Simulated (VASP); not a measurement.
# SrPd2 (Fd-3m) in VASP: notebook

Runs on SrPd2. Level: r2SCAN. Tasks: single point.

All numbers are computed with VASP 6.6.1; they aren't measurements. Logs are shortened: lines on timing, memory, paths and dates and some standing lists are left out, and cuts for length are marked.

### Step 1. The cell of the first run

The structure is cubic, space group Fd-3m (No. 227). Conventional cell: a = 7.915 Å, b = 7.915 Å, c = 7.915 Å, α = 90.00°, β = 90.00°, γ = 90.00°. Within 4.3 Å of Sr (site symmetry -43m) lie 12 Pd at 3.28 Å and 4 Sr at 3.43 Å. Within 3.7 Å of Pd (site symmetry -3m) lie 6 Pd at 2.80 Å and 6 Sr at 3.28 Å.

### Step 2. Single point, r2SCAN

POSCAR reads:

```
SrPd2
1.0
    0.0000000000      3.9573273300      3.9573273300
    3.9573273300      0.0000000000      3.9573273300
    3.9573273300      3.9573273300      0.0000000000
Sr Pd
2 4
Direct
    0.0000000000      0.0000000000      0.0000000000
    0.2500000000      0.2500000000      0.2500000000
    0.6250000000      0.6250000000      0.6250000000
    0.1250000000      0.6250000000      0.6250000000
    0.6250000000      0.6250000000      0.1250000000
    0.6250000000      0.1250000000      0.6250000000
```

INCAR.step1 reads:

```
PREC = Accurate
ENCUT = 520
ISMEAR = -1
SIGMA = 0.1
LREAL = False
LASPH = True
NELM = 100
NBANDS = 39
GGA = PE
ALGO = Normal
EDIFF = 1E-4
LWAVE = True
LCHARG = False
```

INCAR.step2 reads:

```
PREC = Accurate
ENCUT = 520
EDIFF = 1E-6
ISMEAR = -1
SIGMA = 0.1
LREAL = False
LASPH = True
NELM = 100
ALGO = Normal
ISIF = 2
LWAVE = False
LCHARG = True
METAGGA = R2SCAN
LMIXTAU = True
LELF = True
LVHAR = True
NBANDS = 39
ISTART = 1
```

KPOINTS reads:

```
Automatic mesh
0
Gamma
  8 8 8
```

Potentials or basis: VASP PAW PBE potentials, release 64 (Sr_sv, Pd).

Run with:

```sh
$ cat potpaw_PBE.64/Sr_sv/POTCAR potpaw_PBE.64/Pd/POTCAR > POTCAR
$ cp INCAR.step1 INCAR
$ mpirun -np 1 vasp_std > vasp.out
$ cp INCAR.step2 INCAR
$ mpirun -np 1 vasp_std > vasp.out
```

OUTCAR:

```text
PREC = Accurate
   ENCUT = 520
   EDIFF = 1E-6
   ISMEAR = -1
   LREAL = False
   LASPH = True
   NELM = 100
   ISIF = 2
   METAGGA = R2SCAN
   ISTART = 1

 ion  position               nearest neighbor table
   1  0.000  0.000  0.000-   5 3.28   5 3.28   4 3.28   6 3.28   4 3.28   6 3.28   3 3.28   3 3.28
                             3 3.28   4 3.28   5 3.28   6 3.28   2 3.43   2 3.43   2 3.43   2 3.43
   2  0.250  0.250  0.250-   4 3.28   6 3.28   5 3.28   5 3.28   4 3.28   6 3.28   3 3.28   6 3.28
                             3 3.28   3 3.28   4 3.28   5 3.28   1 3.43   1 3.43   1 3.43   1 3.43
   3  0.625  0.625  0.625-   4 2.80   5 2.80   6 2.80   5 2.80   6 2.80   4 2.80   1 3.28   2 3.28
                             1 3.28   2 3.28   1 3.28   2 3.28
   4  0.125  0.625  0.625-   3 2.80   5 2.80   6 2.80   3 2.80   5 2.80   6 2.80   1 3.28   2 3.28
                             2 3.28   1 3.28   1 3.28   2 3.28
   5  0.625  0.625  0.125-   3 2.80   3 2.80   4 2.80   6 2.80   6 2.80   4 2.80   1 3.28   2 3.28
                             1 3.28   2 3.28   1 3.28   2 3.28
   6  0.625  0.125  0.625-   3 2.80   5 2.80   3 2.80   4 2.80   5 2.80   4 2.80   1 3.28   2 3.28
                             1 3.28   2 3.28   1 3.28   2 3.28

  LATTYP: Found a face centered cubic cell.
 ALAT       =     7.9146546600

  Lattice vectors:

 A1 = (   0.0000000000,   3.9573273300,   3.9573273300)
 A2 = (   3.9573273300,   0.0000000000,   3.9573273300)
 A3 = (   3.9573273300,   3.9573273300,   0.0000000000)

Analysis of symmetry for initial positions (statically):
=====================================================================
 Subroutine PRICEL returns:
 Original cell was already a primitive cell.

 Routine SETGRP: Setting up the symmetry group for a
 face centered cubic supercell.

 Subroutine GETGRP returns: Found 48 space group operations
 (whereof 24 operations were pure point group operations)
 out of a pool of 48 trial point group operations.

The static configuration has the point symmetry T_d .
 The point group associated with its full space group is O_h .

Analysis of symmetry for dynamics (positions and initial velocities):
=====================================================================
 Subroutine PRICEL returns:
 Original cell was already a primitive cell.

 Routine SETGRP: Setting up the symmetry group for a
 face centered cubic supercell.

 Subroutine GETGRP returns: Found 48 space group operations
 (whereof 24 operations were pure point group operations)
 out of a pool of 48 trial point group operations.

The dynamic configuration has the point symmetry T_d .
 The point group associated with its full space group is O_h .

 Subroutine INISYM returns: Found 48 space group operations
 (whereof 24 operations are pure point group operations),
 and found     1 'primitive' translations

----------------------------------------------------------------------------------------

                                     Primitive cell

  volume of cell :     123.9470

  direct lattice vectors                    reciprocal lattice vectors
     0.000000000  3.957327330  3.957327330    -0.126347901  0.126347901  0.126347901
     3.957327330  0.000000000  3.957327330     0.126347901 -0.126347901  0.126347901
     3.957327330  3.957327330  0.000000000     0.126347901  0.126347901 -0.126347901

  length of vectors
     5.596505981  5.596505981  5.596505981     0.218840983  0.218840983  0.218840983

  position of ions in fractional coordinates (direct lattice)
     0.000000000  0.000000000  0.000000000
     0.250000000  0.250000000  0.250000000
     0.625000000  0.625000000  0.625000000
     0.125000000  0.625000000  0.625000000
     0.625000000  0.625000000  0.125000000
     0.625000000  0.125000000  0.625000000

  ion indices of the primitive-cell ions
   primitive index   ion index
                 1           1
                 2           2
                 3           3
                 4           4
                 5           5
                 6           6

----------------------------------------------------------------------------------------

 KPOINTS: Automatic mesh

Automatic generation of k-mesh.
 Grid dimensions read from file:
 generate k-points for:    8    8    8

 Generating k-lattice:

  Cartesian coordinates                     Fractional coordinates (reciprocal lattice)
    -0.015793488  0.015793488  0.015793488     0.125000000  0.000000000  0.000000000
     0.015793488 -0.015793488  0.015793488     0.000000000  0.125000000  0.000000000
     0.015793488  0.015793488 -0.015793488     0.000000000  0.000000000  0.125000000

  Length of vectors
     0.027355123  0.027355123  0.027355123

  Shift w.r.t. Gamma in fractional coordinates (k-lattice)
     0.000000000  0.000000000  0.000000000

 Subroutine IBZKPT returns following result:
 ===========================================

 Found     29 irreducible k-points:

 Following reciprocal coordinates:
            Coordinates               Weight
  0.000000  0.000000  0.000000      1.000000
  0.125000  0.000000  0.000000      8.000000
  0.250000  0.000000  0.000000      8.000000
  0.375000  0.000000  0.000000      8.000000
  0.500000  0.000000  0.000000      4.000000
  0.125000  0.125000  0.000000      6.000000
[... 16 lines left out ...]
  0.500000  0.250000  0.125000     48.000000
 -0.375000  0.250000  0.125000     24.000000
 [... further k-points ...]
   k-points           NKPTS =     29   k-points in BZ     NKDIM =     29   number of bands    NBANDS=     39
   number of dos      NEDOS =    301   number of ions     NIONS =      6
   total plane-waves  NPLWV =  74088
   dimension x,y,z NGX =    42 NGY =   42 NGZ =   42
   dimension x,y,z NGXF=    84 NGYF=   84 NGZF=   84
   ions per type =               2   4
   NGX,Y,Z   is equivalent  to a cutoff of  12.48, 12.48, 12.48 a.u.
   NGXF,Y,Z  is equivalent  to a cutoff of  24.95, 24.95, 24.95 a.u.
 SYSTEM =  unknown system
   PREC   = accura    normal or accurate (medium, high low for compatibility)
   ISTART =      1    job   : 0-new  1-cont  2-samecut
   ICHARG =      0    charge: 1-file 2-atom 10-const
   ISPIN  =      1    spin polarized calculation?
   LNONCOLLINEAR =      F non collinear calculations
   LSORBIT =      F    spin-orbit coupling
   LASPH  =      T    aspherical Exc in radial PAW
   ENCUT  =  520.0 eV  38.22 Ry    6.18 a.u.  10.41 10.41 10.41*2*pi/ulx,y,z
   NELM   =    100;   NELMIN=  2; NELMDL=  0     # of ELM steps
   EDIFF  = 0.1E-05   stopping-criterion for ELM
   LREAL  =      F    real-space projection
[... 7 lines left out ...]
   TEBEG  =    0.0;   TEEND  =   0.0 temperature during run
   PSTRESS=    0.0 pullay stress
   NELECT =      60.0000    total number of electrons
   NUPDOWN=      -1.0000    fix difference up-down
   EMIN   =  10.00;   EMAX   =-10.00  energy-range for DOS
   EFERMI =   0.00;   METHOD = LEGACY
   ISMEAR =    -1;   SIGMA  =   0.10  broadening in eV -4-tet -1-fermi 0-gaus
   EFERMI_NEDOS =   21; number of points for ismear=-14 and -15
   IALGO  =     38    algorithm
   IMIX   =      4    mixing-type and parameters
     AMIX     =   0.40;   BMIX     =  1.00
     AMIX_MAG =   1.60;   BMIX_MAG =  1.00
  volume/ion in A,a.u.               =      20.66       139.41
  Fermi-wavevector in a.u.,A,eV,Ry     =   1.285425  2.429100 22.481130  1.652316
  Thomas-Fermi vector in A             =   2.417560
   LORBIT       =      0    0 simple, 1 ext, 2 COOP (PROOUT), +10 PAW based schemes
   METAGGA = R2SCAN    functional components
   LHFCALC =     F    Hartree Fock is set to
   AEXX    =    0.0000 exact exchange contribution
   IVDW    =     0    specifies the selected vdW correction
   LEPSILON=     F    determine dielectric tensor
   LRPA    =     F    only Hartree local field effects (RPA)
 non-spin polarized calculation
  energy-cutoff  :      520.00
  volume of cell :      123.95
 maximum number of plane-waves:      3383
 NGX is ok and might be reduce to    42
   NGX = 21   NGY = 21   NGZ = 21

 number of electron      60.0000002 magnetization

 Free energy of the ion-electron system (eV)
  ---------------------------------------------------
  ext. energy  EPLUGINS =         0.00000000
  ---------------------------------------------------
  free energy    TOTEN  =      -126.02420086 eV

  energy without entropy =     -125.94797297  energy(sigma->0) =     -125.98608692

 E-fermi :   6.3927     XC(G=0): -11.7776

 val. band max:        6.3668906222   @ k =  -0.2500   0.3750   0.1250
 cond. band min:       6.4050727221   @ k =  -0.3750   0.2500   0.0000
 fundamental gap:      0.0381820999
 Fermi energy:         6.3927056048

 k-point     1 :       0.0000    0.0000    0.0000
  band No.  band energies     occupation
      1     -30.5356      2.00000
      2     -30.3891      2.00000
      3     -12.1446      2.00000
      4     -12.1446      2.00000
      5     -12.1446      2.00000
      6     -11.7531      2.00000
[... 31 lines left out ...]
     38       9.5876      0.00000
     39      13.4526      0.00000

 k-point     2 :       0.1250    0.0000    0.0000
  band No.  band energies     occupation
      1     -30.5314      2.00000
      2     -30.3933      2.00000
      3     -12.1509      2.00000
      4     -12.1509      2.00000
      5     -12.1432      2.00000
      6     -11.7581      2.00000
[... 31 lines left out ...]
     38      10.1590      0.00000
     39      13.3183      0.00000

 k-point     3 :       0.2500    0.0000    0.0000
  band No.  band energies     occupation
      1     -30.5200      2.00000
      2     -30.4046      2.00000
      3     -12.1653      2.00000
      4     -12.1653      2.00000
      5     -12.1464      2.00000
      6     -11.7627      2.00000
[... 31 lines left out ...]
     38      10.6934      0.00000
     39      13.0571      0.00000

 k-point     4 :       0.3750    0.0000    0.0000
  band No.  band energies     occupation
      1     -30.5059      2.00000
      2     -30.4187      2.00000
      3     -12.1786      2.00000
      4     -12.1786      2.00000
      5     -12.1585      2.00000
      6     -11.7571      2.00000
[... 31 lines left out ...]
     38      10.4669      0.00000
     39      12.8669      0.00000
[... 754 lines left out ...]
     38      11.0576      0.00000
     39      12.2611      0.00000

 k-point    23 :       0.5000    0.2500    0.1250
  band No.  band energies     occupation
      1     -30.4958      2.00000
      2     -30.4287      2.00000
      3     -12.2338      2.00000
      4     -12.1984      2.00000
      5     -12.0717      2.00000
      6     -11.8347      2.00000
[... 31 lines left out ...]
     38      10.9670      0.00000
     39      11.7714      0.00000

 k-point    24 :      -0.3750    0.2500    0.1250
  band No.  band energies     occupation
      1     -30.4879      2.00000
      2     -30.4367      2.00000
      3     -12.2437      2.00000
      4     -12.2043      2.00000
      5     -12.0653      2.00000
      6     -11.8401      2.00000
[... 31 lines left out ...]
     38      10.4687      0.00000
     39      11.7437      0.00000

 [... further k-points ...]
[... 5 lines left out ...]
  --------------------------------------------------------------------------------------
  -------------------------------------------------------------------------------------
  Total       -1.1742571     -1.1742571     -1.1742571      0.0000000      0.0000000     -0.0000000
  in kB      -15.1788150    -15.1788150    -15.1788150      0.0000000      0.0000000     -0.0000000
  external PRESSURE =     -15.1788150 kB  Pullay stress =       0.0000000 kB

 VOLUME and BASIS-vectors are now :
 -----------------------------------------------------------------------------
  energy-cutoff  :      520.00
  volume of cell :      123.95
      direct lattice vectors                 reciprocal lattice vectors
     0.000000000  3.957327330  3.957327330    -0.126347901  0.126347901  0.126347901
     3.957327330  0.000000000  3.957327330     0.126347901 -0.126347901  0.126347901
     3.957327330  3.957327330  0.000000000     0.126347901  0.126347901 -0.126347901

 POSITION                                       TOTAL-FORCE (eV/Angst)
 -----------------------------------------------------------------------------------
      0.00000      0.00000      0.00000        -0.000000     -0.000000     -0.000000
      1.97866      1.97866      1.97866         0.000000      0.000000      0.000000
      4.94666      4.94666      4.94666         0.000000      0.000000     -0.000000
      4.94666      2.96800      2.96800         0.000000      0.000000     -0.000000
      2.96800      2.96800      4.94666         0.000000      0.000000     -0.000000
      2.96800      4.94666      2.96800         0.000000      0.000000     -0.000000
 -----------------------------------------------------------------------------------
    total drift:                                0.000000      0.000000      0.000000

  FREE ENERGIE OF THE ION-ELECTRON SYSTEM (eV)
  ---------------------------------------------------
  free  energy   TOTEN  =      -126.0242008596 eV

  energy  without entropy=     -125.9479729721  energy(sigma->0) =     -125.98608692
```

Wall time 4.8 min (1 thread of Intel Xeon 6975P-C (Granite Rapids), shared host); peak memory 0.35 GiB.

What came out:

```
Free energy            : -126.0242 eV
Pressure               : -1.5 GPa
Band gap on the k mesh : zero (bands 30 and 31 overlap by 0.80 eV)
```

Levels at points of the mesh, in eV from the Fermi level:
```tsv
k point	band 27	band 28	band 29	band 30	band 31	band 32	band 33	band 34
(0.00, 0.00, 0.00)	-0.08	-0.08	-0.08	0.61	0.61	1.13	1.13	1.13
(0.50, 0.00, 0.00)	-1.60	-1.37	-1.37	-0.08	1.69	2.07	2.07	2.14
(0.50, 0.50, 0.00)	-1.46	-1.46	-1.46	-1.46	0.93	0.93	2.26	2.26
```

Caveat: the PAW data sets were made with another functional, which shifts forces and pressure a little.

### Step 3. Single point, r2SCAN

This run uses another cell than the first one, of 21.06 Å³/atom.

POSCAR, as its differences from that of step 2:

```diff
@@ -2,5 +2,5 @@
 1.0
-    0.0000000000      3.9573273300      3.9573273300
-    3.9573273300      0.0000000000      3.9573273300
-    3.9573273300      3.9573273300      0.0000000000
+    0.0000000000      3.9830249800      3.9830249800
+    3.9830249800      0.0000000000      3.9830249800
+    3.9830249800      3.9830249800      0.0000000000
 Sr Pd
```

INCAR.step1 reads:

```
SYSTEM = SrPd2
PREC = Accurate ; ENCUT = 520
ISMEAR = -1 ; SIGMA = 0.1
LREAL = .False. ; LASPH = .True.
NELM = 80 ; NBANDS = 39
GGA = PE ; ALGO = Normal
EDIFF = 1E-4 ; LWAVE = .True.
LCHARG = .False.
```

INCAR.step2 reads:

```
SYSTEM = SrPd2
PREC = Accurate ; ENCUT = 520
EDIFF = 1E-7 ; ISMEAR = -1
SIGMA = 0.1 ; LREAL = .False.
LASPH = .True. ; NELM = 80
ALGO = Normal ; ISIF = 2
LWAVE = .False. ; LCHARG = .False.
METAGGA = R2SCAN ; LMIXTAU = .True.
NBANDS = 39 ; ISTART = 1
```

KPOINTS reads:

```
Automatic mesh
0
Gamma
  8 8 8
  0 0 0
```

Potentials or basis: VASP PAW PBE potentials, release 64 (Sr_sv, Pd).

Run with:

```sh
$ cat potpaw_PBE.64/Sr_sv/POTCAR potpaw_PBE.64/Pd/POTCAR > POTCAR
$ cp INCAR.step1 INCAR
$ mpirun -np 1 vasp_std > vasp.out
$ cp INCAR.step2 INCAR
$ mpirun -np 1 vasp_std > vasp.out
```

Wall time 5 min (1 thread of Intel Xeon 6975P-C (Granite Rapids), shared host); peak memory 0.36 GiB.

It converged, with:

| Property | Result |
| --- | --- |
| Free energy | -125.9901 eV |
| Pressure | -3.1 GPa |
| Band gap on the k mesh | zero (bands 30 and 31 overlap by 0.81 eV) |

Levels at points of the mesh, in eV from the Fermi level:
```
           k point  band 26  band 27  band 28  band 29  band 30  band 31  band 32  band 33  band 34  band 35
(0.00, 0.00, 0.00)    -1.51    -0.08    -0.08    -0.08     0.66     0.66     1.14     1.14     1.14     1.84
(0.50, 0.00, 0.00)    -1.56    -1.56    -1.33    -1.33    -0.08     1.69     2.08     2.08     2.11     2.11
(0.50, 0.50, 0.00)    -2.07    -1.43    -1.43    -1.43    -1.43     0.92     0.92     2.21     2.21     3.42
```

Caveat: the cell stands under tension; the PAW data sets were made with another functional, which shifts forces and pressure a little.

(Continued in part 2 of 2.)

The gap in the log of VASP goes by the Fermi energy; the results here count the filled bands.